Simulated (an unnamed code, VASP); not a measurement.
# Ca4As3 (Pbam): VASP beside the unnamed code, part 2 of 2

Wanted: the spread between two codes on one cell, functional and k mesh. The structure shown is the start of the unnamed-code relaxation below; VASP solves that cell, so the two are compared at the walk's first step.

VASP 6.6.1 and the unnamed code.

So far: Starting point; the unnamed code: relaxation, PBEsol.

## Step 3: VASP: single point, PBEsol, start cell

Level of this step: PBEsol; plane waves and PAW (Ca_sv, As) (VASP).

The same cell, functional, mesh and smearing now go to VASP, with its own data sets.

Lines of VASP's logs that name or quote its potential files are left out.

The input, INCAR:

```
SYSTEM = Ca4As3
PREC = Accurate
ENCUT = 400
EDIFF = 1E-06
NELM = 120
ISMEAR = -1
SIGMA = 0.01
LREAL = Auto
ALGO = Normal
GGA = PS
NBANDS = 264
LORBIT = 11
LWAVE = .FALSE.
LCHARG = .FALSE.
ISIF = 2
LASPH = .TRUE.
GGA_COMPAT = .FALSE.
EFERMI = MIDGAP
KPAR = 8
```

The input, POSCAR:

```
Ca4As3
1.0
   11.5519960000      0.0000000000      0.0000000000
    0.0000000000     12.1104850000      0.0000000000
    0.0000000000      0.0000000000     10.3925930000
Ca As
32 24
Direct
    0.5946283439      0.2640394666      0.2732269030
    0.4053717427      0.7359605334      0.2732269030
    0.0946283439      0.2359605334      0.7267730970
    0.9053717427      0.7640394666      0.7267730970
    0.4053717427      0.7359605334      0.7267730970
    0.5946283439      0.2640394666      0.7267730970
    0.9053717427      0.7640394666      0.2732269030
    0.0946283439      0.2359605334      0.2732269030
    0.8243974029      0.0667085794      0.3238277011
    0.1756026837      0.9332914206      0.3238277011
    0.3243974029      0.4332914207      0.6761722989
    0.6756026837      0.5667085794      0.6761722989
    0.1756026837      0.9332914206      0.6761722989
    0.8243974029      0.0667085794      0.6761722989
    0.6756026837      0.5667085794      0.3238277011
    0.3243974029      0.4332914207      0.3238277011
    0.8763248576      0.3651981733      0.5000000000
    0.1236752290      0.6348018267      0.5000000000
    0.3763248576      0.1348018267      0.5000000000
    0.6236752290      0.8651981733      0.5000000000
    0.7262805926      0.4237637469      0.0000000000
    0.2737194940      0.5762362531      0.0000000000
    0.2262805926      0.0762362531      0.0000000000
    0.7737194940      0.9237637469      0.0000000000
    0.8979836256      0.2067438257      0.0000000000
    0.1020164610      0.7932561743      0.0000000000
    0.3979836256      0.2932561743      0.0000000000
    0.6020164611      0.7067438257      0.0000000000
    0.5000000433      0.0000000000      0.1843276264
    0.0000000433      0.5000000000      0.8156723736
    0.5000000433      0.0000000000      0.8156723736
    0.0000000433      0.5000000000      0.1843276264
    0.8374478965      0.3235623717      0.2335310350
    0.1625521902      0.6764376283      0.2335310350
    0.3374478965      0.1764376283      0.7664689650
    0.6625521902      0.8235623718      0.7664689650
    0.1625521902      0.6764376283      0.7664689650
    0.8374478965      0.3235623717      0.7664689650
    0.6625521902      0.8235623718      0.2335310350
    0.3374478965      0.1764376283      0.2335310350
    0.5383546922      0.4028555628      0.5000000000
    0.4616453944      0.5971444373      0.5000000000
    0.0383546922      0.0971444373      0.5000000000
    0.9616453944      0.9028555628      0.5000000000
    0.6359918884      0.1134461171      0.5000000000
    0.3640081983      0.8865538829      0.5000000000
    0.1359918884      0.3865538829      0.5000000000
    0.8640081982      0.6134461171      0.5000000000
    0.6392511303      0.1423737159      0.0000000000
    0.3607489563      0.8576262842      0.0000000000
    0.1392511303      0.3576262842      0.0000000000
    0.8607489563      0.6423737158      0.0000000000
    0.5000000433      0.5000000000      0.1213738477
    0.0000000433      0.0000000000      0.8786261523
    0.5000000433      0.5000000000      0.8786261523
    0.0000000433      0.0000000000      0.1213738477
```

The input, KPOINTS:

```
Automatic mesh
0
Gamma
3 3 3
0 0 0
```

PAW data sets: Ca_sv and As (PBE family, release 64).

On the command line:

```
$ mpirun -np 8 vasp_std
```

Numbers of over 12 decimals in the logs are rounded to 6 here.

The program printed:

```text
[banner, memory and clock lines left out]
running    8 mpi-ranks, on    1 nodes
[...]
|                                                                             |
|           W    W    AA    RRRRR   N    N  II  N    N   GGGG   !!!           |
|           W    W   A  A   R    R  NN   N  II  NN   N  G    G  !!!           |
|           W    W  A    A  R    R  N N  N  II  N N  N  G       !!!           |
|           W WW W  AAAAAA  RRRRR   N  N N  II  N  N N  G  GGG   !            |
|           WW  WW  A    A  R   R   N   NN  II  N   NN  G    G                |
|           W    W  A    A  R    R  N    N  II  N    N   GGGG   !!!           |
|                                                                             |
|     For optimal performance we recommend to set                             |
|       NCORE = 2 up to number-of-cores-per-socket                            |
|     NCORE specifies how many cores store one orbital (NPAR=cpu/NCORE).      |
|     This setting can greatly improve the performance of VASP for DFT.       |
[...]
|                                                                             |
|     You enforced a specific xc type in the INCAR file but a different       |
|     [... a line on the potential file left out ...]
|     I HOPE YOU KNOW WHAT YOU ARE DOING!                                     |
|                                                                             |

 LDA part: xc-table for (Slater+PW92), standard interpolation
 POSCAR, INCAR and KPOINTS ok, starting setup
[...]
entering main loop
       N       E                     dE             d eps       ncg     rms          rms(c)
DAV:   1     0.397208057466E+04    0.39721E+04   -0.18010E+05  4224   0.129E+03
DAV:   2     0.112628767279E+03   -0.38595E+04   -0.37635E+04  4504   0.418E+02
DAV:   3    -0.231808644241E+03   -0.34444E+03   -0.33842E+03  5936   0.974E+01
DAV:   4    -0.260998822144E+03   -0.29190E+02   -0.29053E+02  7336   0.254E+01
[...]
DAV:  14    -0.256915088817E+03    0.63110E-05   -0.18516E-05  5112   0.700E-03    0.667E-03
DAV:  15    -0.256915085759E+03    0.30574E-05   -0.12874E-06  2976   0.258E-03    0.156E-03
DAV:  16    -0.256915085816E+03   -0.56934E-07   -0.68055E-07  2680   0.156E-03
   1 F= -.25691509E+03 E0= -.25691509E+03  d E =-.142693E-15
```

OUTCAR, selected parts (step 3):

```text
  Total      -12.9387530    -12.3339702    -12.9284193     -0.0000000      0.0000000      0.0000000
  in kB      -14.2580626    -13.5916127    -14.2466752     -0.0000000      0.0000000      0.0000000
  external PRESSURE =     -14.0321169 kB  Pullay stress =       0.0000000 kB

 POSITION                                       TOTAL-FORCE (eV/Angst)
 -----------------------------------------------------------------------------------
      6.86914      3.19765      2.83954         0.003332      0.025235     -0.002775
      4.68285      8.91284      2.83954        -0.003332     -0.025235     -0.002775
      1.09315      2.85760      7.55306         0.003332     -0.025235      0.002775
     10.45885      9.25289      7.55306        -0.003332      0.025235      0.002775
      4.68285      8.91284      7.55306        -0.003332     -0.025235      0.002775
      6.86914      3.19765      7.55306         0.003332      0.025235      0.002775
     10.45885      9.25289      2.83954        -0.003332      0.025235     -0.002775
      1.09315      2.85760      2.83954         0.003332     -0.025235     -0.002775
      9.52344      0.80787      3.36541         0.018234     -0.002182     -0.008329
      2.02856     11.30261      3.36541        -0.018234      0.002182     -0.008329
      3.74744      5.24737      7.02718         0.018234      0.002182      0.008329
      7.80456      6.86312      7.02718        -0.018234     -0.002182      0.008329
      2.02856     11.30261      7.02718        -0.018234      0.002182      0.008329
      9.52344      0.80787      7.02718         0.018234     -0.002182      0.008329
[...]
-----------------------------------------------------------------------------------
    total drift:                               -0.007854     -0.005015      0.000000

  FREE ENERGIE OF THE ION-ELECTRON SYSTEM (eV)
  ---------------------------------------------------
  free  energy   TOTEN  =      -256.9150858164 eV

  energy  without entropy=     -256.9150858164  energy(sigma->0) =     -256.91508582

[... 2 further parts left out ...]
```

The run ends at a pressure of -1.40 GPa, with forces up to 0.13 eV/Å.

## Step 4: Comparison

Known differences besides the potentials themselves: the data sets hold 680 valence electrons in the unnamed code (on its PAW soft_1 files) and 440 in VASP; the cutoff is 420 eV in the unnamed code and 400 eV in VASP (PREC = Accurate, projectors in real space); the unnamed code makes its cores anew for this functional, VASP keeps those of its PBE data sets. Total energies have different zeros and are not compared.

Forces on 7 of the 56 atoms, those with the largest forces and the largest differences (eV/Å; atoms numbered as in POSCAR):

| atom | unnamed code x, y, z | VASP x, y, z |
| --- | --- | --- |
| As41 | 0.051, -0.087, 0.000 | 0.061, -0.116, 0.000 |
| As42 | -0.051, 0.087, 0.000 | -0.061, 0.116, 0.000 |
| As43 | 0.051, 0.087, 0.000 | 0.061, 0.116, 0.000 |
| As44 | -0.051, -0.087, 0.000 | -0.061, -0.116, 0.000 |
| As54 | 0.000, 0.000, -0.060 | 0.000, 0.000, -0.097 |
| As55 | 0.000, 0.000, -0.060 | 0.000, 0.000, -0.097 |
| As56 | 0.000, 0.000, 0.060 | 0.000, 0.000, 0.097 |

The forces differ by 8.6 meV/Å r.m.s., which is 29.5 % of the r.m.s. force of 0.029 eV/Å (both taken over all components).

## Step 5: What came out

```
r.m.s. force difference (single point, PBEsol, start cell) : 8.6 meV/Å
```

In words: The r.m.s. force difference is 8.6 meV/Å (single point, PBEsol, start cell), within the 12 meV/Å picked in this series as the mark of a large difference. The data sets hold unlike numbers of valence electrons (680 in the unnamed code and 440 in VASP), so part of the differences may come from the potentials. How closely two codes agree says nothing of how well the functional describes the real material.

[Lines on the potential files, build, host, timing and source positions are cut from VASP's logs without a mark.]

[Logs are printed without paths, hosts, clocks, repeated set-up lines and the standing remarks that a program may print on its own settings, such as how far it seeks lower states.]

[Hosts, paths, dates, database ids (printed as entryN), source tags and the programs' standing remarks are cut or masked in the printed files.]

[VASP runs that did not converge can be left out without a line of their own.]
